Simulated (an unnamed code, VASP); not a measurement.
**Mo3Os: VASP beside the unnamed code**

One calculation is typed for both programs; each brings its own data sets. How far apart do they land? The cell is taken from a series of runs on this material, whose earlier steps may have relaxed, scaled, displaced or heated it; both programs get it as it stands.

Program: the unnamed code. Level of theory: plane waves, with VASP 6.6.1 beside it; r2SCAN. Results are calculated unless marked as measured.

## 1. Starting point

Symmetry: Pm-3n, No. 223, cubic system. The conventional cell has a = 4.968 Å, b = 4.968 Å, c = 4.968 Å, α = 90.00°, β = 90.00°, γ = 90.00°. Mo has 2 Mo at 2.48 Å and 4 Os at 2.78 Å nearest. Nearest to Os lie 12 Mo at 2.78 Å. Farther neighbours are not listed.

## 2. The unnamed code: relaxation of cell and atoms, r2SCAN

The unnamed code runs on its PAW soft_1 files.

The relaxed volume is the usual yardstick between codes: in a stiff, nearly cubic crystal its relative difference is about their pressure difference at one cell divided by the bulk modulus.

input.yaml

```yaml
crystal:
  lattice:
    - [4.968, 0.0, 0.0]
    - [0.0, 4.968, 0.0]
    - [0.0, 0.0, 4.968]
  atoms:
    - { symbol: Mo, position: [0.25, 0.0, 0.5] }
    - { symbol: Mo, position: [0.5, 0.75, 0.0] }
    - { symbol: Mo, position: [0.75, 0.0, 0.5] }
    - { symbol: Mo, position: [0.5, 0.25, 0.0] }
    - { symbol: Mo, position: [0.0, 0.5, 0.75] }
    - { symbol: Mo, position: [0.0, 0.5, 0.25] }
    - { symbol: Os, position: [0.0, 0.0, 0.0] }
    - { symbol: Os, position: [0.5, 0.5, 0.5] }
kpoints:
  mp_grid: { grid: [7, 7, 7] }
scf:
  occupations: { method: fermi_dirac, width: 0.05 }
hamiltonian:
  xc: r2scan
  pseudopotentials: { kind: paw, paw: { folder: soft_1 } }
relax:
  f_tol: 0.01
  max_steps: 60
  cell: { stress_tol: 0.02 }
output:
  forces: true
  stress: true
```

Command:

```bash
dft run input.yaml --threads 4 --pin off --max-ram 16384MiB --backend cpu --events-out ev --progress --plain --runs-dir out
```

Numbers of over 12 decimals in the logs are rounded to 6 here.

What it wrote:

```text
Engine: dft, aarch64-unknown-linux-gnu
Pseudopotentials: kind: paw
Pseudopotential: Mo, paw, valence charge 14, recommended cutoff 500 eV (meta_gga), soft_1/Mo.paw
Pseudopotential: Os, paw, valence charge 16, recommended cutoff 500 eV (meta_gga), soft_1/Os.paw
Functional definition: r2SCAN
  parameter k0 = 0.174
  parameter k1 = 0.065
  parameter a1 = 4.9479
  exchange = r2scan_x(k0 = k0, k1 = k1, a1 = a1)
  correlation = r2scan_c
Crystal: 8 atoms, lattice volume = 122.615 Å³
Basis set: ecut = 500 eV, 3119 PW (Γ), exchange–correlation on 160×160×160 points (64 copies of the dense FFT grid, shifted against one another)
Bands: 70, of which v1, the nominal top of the filled ones, is band 58 counted from 1 (57 counted from 0)
Symmetry: 48 space group operations
Space group: Pm-3n (ITA 223), of the structure as read, at distance tolerance 5.0e-5 Å
k-points: 20 of 343
Non-local potential: Mo, projectors of the file, l = 0: 3, l = 1: 2, l = 2: 2, l = 3: 1
Non-local potential: Os, projectors of the file, l = 0: 3, l = 1: 2, l = 2: 2, l = 3: 1
PAW form: soft (Blöchl's): semilocal exchange-correlation on the pseudo side does not see the compensation charge
PAW frozen core: Mo, regenerated for the run's functional (the file was generated under x = pbe(κ = 0.804, μ = 0.219515), c = pbe(β = 0.066725))
PAW frozen core: Os, regenerated for the run's functional (the file was generated under x = pbe(κ = 0.804, μ = 0.219515), c = pbe(β = 0.066725))
PAW one-centre angular grid: Mo, 590 points (default); XC on 160 Gauss nodes
PAW one-centre angular grid: Os, 590 points (default); XC on 160 Gauss nodes
Initial density: superposition of atomic densities (chi_scale 0.1, normalization cell, long waves kept (reshape's long-wave potential 0.00 eV rms))
Initial wavefunctions: pseudopotential atomic-orbital guess
Functional: x = r2scan, c = r2scan; τ floored in thin density (d = 2e-4 eV/Å³)
SCF iter   1: F=—  HF=-52608.419277 eV  |F-HF|=—  |Δ(HF+E_count)|=         —  Δρ=1.16e-1  dr2=2.57e1  dr2_τ=1.20e0  ethr=3.10e-3  ⟨swp⟩=5.0  Hψ=4389  notcnv=0  defer=1
preconditioner: auto → Kerker (q_TF=auto, 2.703 Å⁻¹)  [metal: Δε(μ)=0.069 eV  Ē_g=5.495 eV  σ=0.050 eV  W_gap=0.30  n_scr=32 (ndim 8)  ℏωp=24.2 eV  f_vac=0.000  D(μ)=7.77/eV (n_scr^D=80)]
SCF iter   2: F=—  HF=-52603.750626 eV  |F-HF|=—  |Δ(HF+E_count)|=    4.67e0  Δρ=5.55e-2  dr2=3.48e0  dr2_τ=1.12e0  ethr=3.10e-3  ⟨swp⟩=2.9  Hψ=2750  notcnv=0  defer=49
SCF iter   3: F=—  HF=-52603.402626 eV  |F-HF|=—  |Δ(HF+E_count)|=   3.48e-1  Δρ=2.85e-2  dr2=8.94e-1  dr2_τ=1.05e-1  ethr=3.00e-3  ⟨swp⟩=2.3  Hψ=2058  notcnv=0  defer=47
SCF iter   4: F=—  HF=-52603.390158 eV  |F-HF|=—  |Δ(HF+E_count)|=   1.25e-2  Δρ=6.07e-3  dr2=4.39e-2  dr2_τ=5.65e-3  ethr=7.70e-4  ⟨swp⟩=3.1  Hψ=2717  notcnv=0  defer=47
SCF iter   5: F=—  HF=-52603.396981 eV  |F-HF|=—  |Δ(HF+E_count)|=   6.82e-3  Δρ=1.36e-3  dr2=3.56e-3  dr2_τ=2.80e-4  ethr=3.79e-5  ⟨swp⟩=2.5  Hψ=2033  notcnv=0  defer=42
SCF iter   6: F=—  HF=-52603.397103 eV  |F-HF|=—  |Δ(HF+E_count)|=   1.22e-4  Δρ=1.77e-4  dr2=3.10e-5  dr2_τ=1.26e-5  ethr=3.07e-6  ⟨swp⟩=2.1  Hψ=1986  notcnv=0  defer=40
SCF iter   7: F=—  HF=-52603.397125 eV  |F-HF|=—  |Δ(HF+E_count)|=   2.19e-5  Δρ=5.46e-5  dr2=6.50e-6  dr2_τ=2.71e-7  ethr=2.67e-8  ⟨swp⟩=2.7  Hψ=2573  notcnv=0  defer=40
SCF iter   8: F=—  HF=-52603.397125 eV  |F-HF|=—  |Δ(HF+E_count)|=   2.47e-7  Δρ=7.98e-6  dr2=1.54e-7  dr2_τ=8.59e-9  ethr=5.61e-9  ⟨swp⟩=2.0  Hψ=1745  notcnv=0  defer=40
SCF iter   9: F=-52603.397125 eV  HF=-52603.397125 eV  |F-HF|=8.06e-9  |Δ(HF+E_count)|=   1.67e-8  Δρ=2.00e-6  dr2=1.07e-8  dr2_τ=8.20e-10  ethr=8.62e-11  ⟨swp⟩=3.6  Hψ=3970  notcnv=0
SCF 1 converged in 9 iterations: F = -52603.397125 eV  dr2 = 1.07e-8
  greatest PAW one-centre occupation: 1.000 electrons in one spin orbital (limit 2), on the Os atom at site 7 (counted from 0), in its partial waves of l = 0
relax step   1: F+E_penalty+E_count = -52603.39712450 eV  Δ(F+E_penalty+E_count) = +0.000e0 eV  max|allowed force component| = 6.668e-18 eV/Å  Δτ_max = 0.0000 Å  P = +0.182 GPa  Ω = 122.615 Å³  (9 SCF iters, dr2 threshold 1.00e-7 eV, accepted)
[...]
relax step   2: F+E_penalty+E_count = -52603.39688269 eV  Δ(F+E_penalty+E_count) = +2.418e-4 eV  max|allowed force component| = 2.286e-17 eV/Å  Δτ_max = 0.0000 Å  P = -0.415 GPa  Ω = 122.856 Å³  energy of the carried Pulay correction = -6.634e-5 eV  (4 SCF iters, dr2 threshold 8.30e-8 eV, rejected (line search))
[...]
relax step   3: F+E_penalty+E_count = -52603.39714589 eV  Δ(F+E_penalty+E_count) = -2.139e-5 eV  max|allowed force component| = 3.795e-18 eV/Å  Δτ_max = 0.0000 Å  P = -0.000 GPa  Ω = 122.689 Å³  energy of the carried Pulay correction = -2.021e-5 eV  (8 SCF iters, accepted)
[...]
relax step   4: F+E_penalty+E_count = -52603.39716986 eV  Δ(F+E_penalty+E_count) = -2.397e-5 eV  max|allowed force component| = 3.759e-18 eV/Å  Δτ_max = 0.0000 Å  P = -0.000 GPa  Ω = 122.689 Å³  stress off target by 1.68e-4 GPa  SCF on the basis re-selected at this cell (its energy is not comparable with the rows above)  (4 SCF iters)
basis re-selected at this cell: Δ(F+E_penalty+E_count) = -2.397e-5 eV, ΔP = +0.000 GPa vs the last step (what re-selecting the basis moved, of the pressure what is left beyond the Pulay correction that the steps carried, after the strain that the cell walked since its last selection, with what the two solves' SCF thresholds leave and, on support functions, any second-order correction that the steps lacked; it is no m [...]
SCF converged after 4 iterations
Free energy (F): -52603.397170 eV
Harris-Foulkes:  -52603.397170 eV  (|F-HF|=2.91e-11)
Internal energy: -52603.337868 eV  (E = F + TS)
E sigma→0 (E₀):  -52603.367519 eV
Entropy (-TS):   -0.059302 eV (-7.413 meV/atom)
Fermi energy:    21.890669 eV
--- Per-component energies (eV) ---
  E_band       = -620.405071
  E_kinetic    = 3510.409468
  E_local      = -6637.112620  (includes V_loc(G=0)·N_el)
  E_nonlocal   = 1281.857200
  E_hartree    = 2298.085992
  E_xc         = -1463.627954
  E_vxc        = -2009.971336  (∫ρ·V_xc dr)
  E_paw        = -37519.185199  (= ΣΔE_a)
  E_vpaw       = -1491.051488  (= ΣTr[D̂ρ^β])
  E_aug_tail   = 0.000600  (compensation charges beyond the density's cutoff)
  E_vtau       = 129.291172  (kinetic-family band-sum trace: ∫τ·v_τ [+ j·A + Jᵃ·Aᵃ] dr)
  E_ewald      = -14071.667821
  E_core_change = -2.097536  (= ΣΔE_core)
  E_smearing   = -0.059302  (= −TS)
  E_closure    = 0.000000  (closes the sum)
  Σ components = -52603.397170   (vs F -52603.397170, Δ=0.00e0)
--- Forces (eV/Å), atoms counted from 1 ---
  atom   1  Mo    -0.00000000    -0.00000000     0.00000000
  atom   2  Mo     0.00000000     0.00000000     0.00000000
  atom   3  Mo    -0.00000000     0.00000000     0.00000000
  atom   4  Mo    -0.00000000     0.00000000     0.00000000
  atom   5  Mo     0.00000000    -0.00000000     0.00000000
  atom   6  Mo    -0.00000000     0.00000000     0.00000000
  atom   7  Os    -0.00000000     0.00000000     0.00000000
  atom   8  Os     0.00000000    -0.00000000    -0.00000000
  max |Σ_I F_I| component: 6.94e-18 eV/Å
--- Stress (GPa, compression-positive) ---
       -0.000168       0.000000       0.000000
        0.000000      -0.000168       0.000000
        0.000000       0.000000      -0.000168
  P = ⅓ Tr σ = -0.0002 GPa (-0.002 kbar)
--- Relaxed structure (3 steps of the walk, 2 accepted, 1 SCFs on fresh bases) ---
  F+E_penalty+E_count = -52603.39716986 eV   max|allowed force component| = 3.759e-18 eV/Å   (the final SCF, on the basis selected at the relaxed cell)
  cell:  # Å, volume = 122.6886 Å³
    - [4.968989, 0.0, 0.0]
    - [0.0, 4.968989, 0.0]
    - [0.0, 0.0, 4.968989]
  atoms:
    - { symbol: Mo, position: [0.25, 0, 0.5] }
    - { symbol: Mo, position: [0.5, 0.75, 0] }
    - { symbol: Mo, position: [0.75, 0, 0.5] }
    - { symbol: Mo, position: [0.5, 0.25, 0] }
    - { symbol: Mo, position: [0, 0.5, 0.75] }
    - { symbol: Mo, position: [0, 0.5, 0.25] }
    - { symbol: Os, position: [0, 0, 0] }
    - { symbol: Os, position: [0.5, 0.5, 0.5] }
```

Wall time 24 s (4 threads of Arm Neoverse V1, shared host); peak memory 0.89 GiB.

[end of part 1 of 2]

[Lines on the potential files, build, host, timing and source positions are cut from VASP's logs without a mark.]

[Logs are printed without paths, hosts, clocks, repeated set-up lines and the standing remarks that a program may print on its own settings, such as how far it seeks lower states.]

[Hosts, paths, dates, database ids (printed as entryN), source tags and the programs' standing remarks are cut or masked in the printed files.]

[VASP runs that did not converge can be left out without a line of their own.]
